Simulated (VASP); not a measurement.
# LiMg (Pm-3m) in VASP: equation of state, part 2 of 2

VASP 6.6.1.

## (3) Equation of state, PBE, 19.12 Å³/atom (volume scaled by 0.96)

INCAR

```
SYSTEM = LiMg
PREC = Accurate
ENCUT = 520
EDIFF = 1E-7
ISMEAR = -1
SIGMA = 0.05
LREAL = .FALSE.
LASPH = .TRUE.
NELM = 100
ALGO = Normal
ISIF = 2
LWAVE = .FALSE.
LCHARG = .FALSE.
GGA = PE
NBANDS = 10
```

KPOINTS

```
regular mesh
0
G
  8 8 8
  0 0 0
```

POSCAR

```
LiMg
1.0
    3.3691672876      0.0000000000      0.0000000000
    0.0000000000      3.3691672876      0.0000000000
    0.0000000000      0.0000000000      3.3691672876
Mg Li
1 1
Direct
    0.5000000000      0.5000000000      0.5000000000
    0.0000000000      0.0000000000      0.0000000000
```

Potentials or basis: VASP PAW PBE potentials, release 64 (Mg, Li_sv).

Launch:

```sh
> cat potpaw_PBE.64/Mg/POTCAR potpaw_PBE.64/Li_sv/POTCAR > POTCAR
> mpirun -np 1 vasp_std > vasp.out
```

OUTCAR:

```text
SYSTEM = LiMg
   PREC = Accurate
   ENCUT = 520
   EDIFF = 1E-7
   ISMEAR = -1
   LREAL = .FALSE.
   LASPH = .TRUE.
   NELM = 100
   ISIF = 2
   GGA = PE

 Found     35 irreducible k-points:

 Following reciprocal coordinates:
            Coordinates               Weight
  0.000000  0.000000  0.000000      1.000000
  0.125000  0.000000  0.000000      6.000000
  0.250000  0.000000  0.000000      6.000000
  0.375000  0.000000  0.000000      6.000000
  0.500000  0.000000  0.000000      3.000000
  0.125000  0.125000  0.000000     12.000000
   k-points           NKPTS =     35   k-points in BZ     NKDIM =     35   number of bands    NBANDS=     10
   number of dos      NEDOS =    301   number of ions     NIONS =      2
   total plane-waves  NPLWV =  21952
   dimension x,y,z NGX =    28 NGY =   28 NGZ =   28
   dimension x,y,z NGXF=    56 NGYF=   56 NGZF=   56
   ions per type =               1   1
   NGX,Y,Z   is equivalent  to a cutoff of  13.82, 13.82, 13.82 a.u.
   NGXF,Y,Z  is equivalent  to a cutoff of  27.63, 27.63, 27.63 a.u.
 SYSTEM =  LiMg
   PREC   = accura    normal or accurate (medium, high low for compatibility)
   ISTART =      0    job   : 0-new  1-cont  2-samecut
   ICHARG =      2    charge: 1-file 2-atom 10-const
   ISPIN  =      1    spin polarized calculation?
   LNONCOLLINEAR =      F non collinear calculations
   LSORBIT =      F    spin-orbit coupling
   LASPH  =      T    aspherical Exc in radial PAW
[... 66 lines left out ...]
      7       8.0360      0.00000
      8      14.2416      0.00000
      9      18.5991      0.00000
     10      18.5991      0.00000
[... 53 lines left out ...]
 k-point     6 :       0.1250    0.1250    0.0000
  band No.  band energies     occupation
      1     -43.9888      2.00000
      2      -3.3156      2.00000
      3       4.9150      0.00000
      4       5.9099      0.00000
      5       7.6634      0.00000
      6       9.5916      0.00000
      7      11.1676      0.00000
      8      14.0323      0.00000
      9      15.3714      0.00000
     10      16.3399      0.00000

 [... further k-points ...]

------------------------ aborting loop because EDIFF is reached ----------------------------------------

  FORCE on cell =-STRESS in cart. coord.  units (eV):
  Direction    XX          YY          ZZ          XY          YZ          ZX
  --------------------------------------------------------------------------------------
  -------------------------------------------------------------------------------------
  Total        0.3486842      0.3486842      0.3486842      0.0000000      0.0000000      0.0000000
  in kB       14.6074752     14.6074752     14.6074752      0.0000000      0.0000000      0.0000000
  external PRESSURE =      14.6074752 kB  Pullay stress =       0.0000000 kB

 VOLUME and BASIS-vectors are now :
 -----------------------------------------------------------------------------
  energy-cutoff  :      520.00
  volume of cell :       38.24
      direct lattice vectors                 reciprocal lattice vectors
     3.369167288  0.000000000  0.000000000     0.296809245  0.000000000  0.000000000
     0.000000000  3.369167288  0.000000000     0.000000000  0.296809245  0.000000000
     0.000000000  0.000000000  3.369167288     0.000000000  0.000000000  0.296809245

 POSITION                                       TOTAL-FORCE (eV/Angst)
 -----------------------------------------------------------------------------------
      1.68458      1.68458      1.68458         0.000000      0.000000      0.000000
      0.00000      0.00000      0.00000         0.000000      0.000000      0.000000
 -----------------------------------------------------------------------------------
    total drift:                               -0.000000     -0.000000     -0.000000

  FREE ENERGIE OF THE ION-ELECTRON SYSTEM (eV)
  ---------------------------------------------------
  free  energy   TOTEN  =        -3.5359576875 eV

  energy  without entropy=       -3.5299993350  energy(sigma->0) =       -3.53297851
```

stdout:

```text
POSCAR found type information on POSCAR MgLi
 POSCAR found :  2 types and       2 ions
 scaLAPACK will be used
 LDA part: xc-table for (Slater+PW92), standard interpolation
 POSCAR, INCAR and KPOINTS ok, starting setup
 FFT: planning ... GRIDC
 FFT: planning ... GRID_SOFT
 FFT: planning ... GRID
 WAVECAR not read
 entering main loop
```

Wall time 16 s (1 thread of Intel Xeon Platinum 8488C (Sapphire Rapids), shared host); peak memory 0.15 GiB.

What came out:

```yaml
Free_energy: -3.5360 eV
Band_gap_on_the_k_mesh: none (metal or under the smearing width)
```

Caveat: the cutoff is under 1.25 times the usual one of these potentials, so pressure, stress and relaxed cells hold a basis-set (Pulay) error.

## (4) Equation of state, PBE, 19.52 Å³/atom (volume scaled by 0.98)

Changes to INCAR since step 3:

```diff
@@ -8,3 +8,3 @@
 LASPH = .TRUE.
-NELM = 100
+NELM = 80
 ALGO = Normal
```

KPOINTS is that of step 3.

POSCAR

```
LiMg
1.0
    3.3924036583      0.0000000000      0.0000000000
    0.0000000000      3.3924036583      0.0000000000
    0.0000000000      0.0000000000      3.3924036583
Mg Li
1 1
Direct
    0.5000000000      0.5000000000      0.5000000000
    0.0000000000      0.0000000000      0.0000000000
```

Launch:

```sh
> cat potpaw_PBE.64/Mg/POTCAR potpaw_PBE.64/Li_sv/POTCAR > POTCAR
> mpirun -np 1 vasp_std > vasp.out
```

Wall time 12 s (1 thread of Intel Xeon Platinum 8488C (Sapphire Rapids), shared host); peak memory 0.15 GiB.

Results (log left out):

| Item | Value |
| --- | --- |
| Free energy | -3.5420 eV |
| Band gap on the k mesh | none (metal or under the smearing width) |

Caveat: the cutoff is under 1.25 times the usual one of these potentials, so pressure, stress and relaxed cells hold a basis-set (Pulay) error.

## (5) Equation of state, PBE, 20.32 Å³/atom (volume scaled by 1.02)

INCAR

```
SYSTEM = LiMg
  ALGO = Normal
  EDIFF = 1E-7
  ENCUT = 520
  GGA = PE
  ISIF = 2
  ISMEAR = -1
  LASPH = .TRUE.
  LCHARG = .FALSE.
  LREAL = .FALSE.
  LWAVE = .FALSE.
  NBANDS = 10
  NELM = 80
  PREC = Accurate
  SIGMA = 0.05
```

KPOINTS

```
k-points
0
G
  8 8 8
  0 0 0
```

POSCAR

```
LiMg
1.0
    3.4379447122      0.0000000000      0.0000000000
    0.0000000000      3.4379447122      0.0000000000
    0.0000000000      0.0000000000      3.4379447122
Mg Li
1 1
Direct
    0.5000000000      0.5000000000      0.5000000000
    0.0000000000      0.0000000000      0.0000000000
```

Launch:

```sh
> cat potpaw_PBE.64/Mg/POTCAR potpaw_PBE.64/Li_sv/POTCAR > POTCAR
> mpirun -np 1 vasp_std > vasp.out
```

Run time: 12 s. Hardware: 1 thread of Intel Xeon Platinum 8488C (Sapphire Rapids), shared host; peak memory 0.15 GiB.

It converged, with:

| Quantity | Value |
| --- | --- |
| Free energy | -3.5453 eV |
| Band gap on the k mesh | none (metal or under the smearing width) |

Caveat: the cutoff is under 1.25 times the usual one of these potentials, so pressure, stress and relaxed cells hold a basis-set (Pulay) error.

## (6) Equation of state, PBE, 20.72 Å³/atom (volume scaled by 1.04)

INCAR

```
SYSTEM = LiMg
PREC = Accurate
ENCUT = 520
EDIFF = 1E-7
ISMEAR = -1
SIGMA = 0.05
LREAL = .FALSE.
LASPH = .TRUE.
NELM = 80
ALGO = Normal
ISIF = 2
LWAVE = .FALSE.
LCHARG = .FALSE.
GGA = PE
NBANDS = 10
```

KPOINTS

```
Automatic mesh
0
G
  8 8 8
  0 0 0
```

POSCAR

```
LiMg
1.0
    3.4602696540      0.0000000000      0.0000000000
    0.0000000000      3.4602696540      0.0000000000
    0.0000000000      0.0000000000      3.4602696540
Mg Li
1 1
Direct
    0.5000000000      0.5000000000      0.5000000000
    0.0000000000      0.0000000000      0.0000000000
```

Potentials or basis: VASP PAW PBE potentials, release 64 (Mg, Li_sv).

Launch:

```sh
> cat potpaw_PBE.64/Mg/POTCAR potpaw_PBE.64/Li_sv/POTCAR > POTCAR
> mpirun -np 1 vasp_std > vasp.out
```

Wall time 13 s (1 thread of Intel Xeon Platinum 8488C (Sapphire Rapids), shared host); peak memory 0.15 GiB.

It converged, with:

| Property | Result |
| --- | --- |
| Free energy | -3.5431 eV |
| Band gap on the k mesh | none (metal or under the smearing width) |

Caveat: the cutoff is under 1.25 times the usual one of these potentials, so pressure, stress and relaxed cells hold a basis-set (Pulay) error.

## (7) Equation of state, PBE, 21.11 Å³/atom (volume scaled by 1.06)

INCAR

```
PREC = Accurate ; ENCUT = 520
EDIFF = 1E-7 ; ISMEAR = -1
SIGMA = 0.05 ; LREAL = False
LASPH = True ; NELM = 100
ALGO = Normal ; ISIF = 2
LWAVE = False ; LCHARG = False
GGA = PE ; NBANDS = 10
```

KPOINTS

```
regular mesh
0
Gamma
  8 8 8
```

POSCAR

```
LiMg
1.0
    3.4823101824      0.0000000000      0.0000000000
    0.0000000000      3.4823101824      0.0000000000
    0.0000000000      0.0000000000      3.4823101824
Mg Li
1 1
Direct
    0.5000000000      0.5000000000      0.5000000000
    0.0000000000      0.0000000000      0.0000000000
```

Launch:

```sh
> cat potpaw_PBE.64/Mg/POTCAR potpaw_PBE.64/Li_sv/POTCAR > POTCAR
> mpirun -np 1 vasp_std > vasp.out
```

Run time: 11 s. Hardware: 1 thread of Intel Xeon Platinum 8488C (Sapphire Rapids), shared host; peak memory 0.16 GiB.

The run converged. Its results:

```yaml
Free_energy: -3.5386 eV
Band_gap_on_the_k_mesh: none (metal or under the smearing width)
```

Caveat: the cutoff is under 1.25 times the usual one of these potentials, so pressure, stress and relaxed cells hold a basis-set (Pulay) error.

## (8) Equation of state, PBE

Potentials or basis: VASP PAW PBE potentials, release 64 (Mg, Li_sv).

This step only gathers the single runs of the series.

Results:

| Item | Value |
| --- | --- |
| Equilibrium volume | 20.16 Å³/atom |
| Bulk modulus | 26 GPa |
| Pressure derivative of the bulk modulus | 3.8 |

Energy against volume, from the lowest point:
```
volume (Å³/atom)  energy (meV/atom)
          18.724               9.30
          19.122               4.65
          19.521               1.64
          19.919               0.14
          20.317               0.00
          20.716               1.10
          21.114               3.33
```

Caveat: the cutoff is under 1.25 times the usual one of these potentials, so pressure, stress and relaxed cells hold a basis-set (Pulay) error.
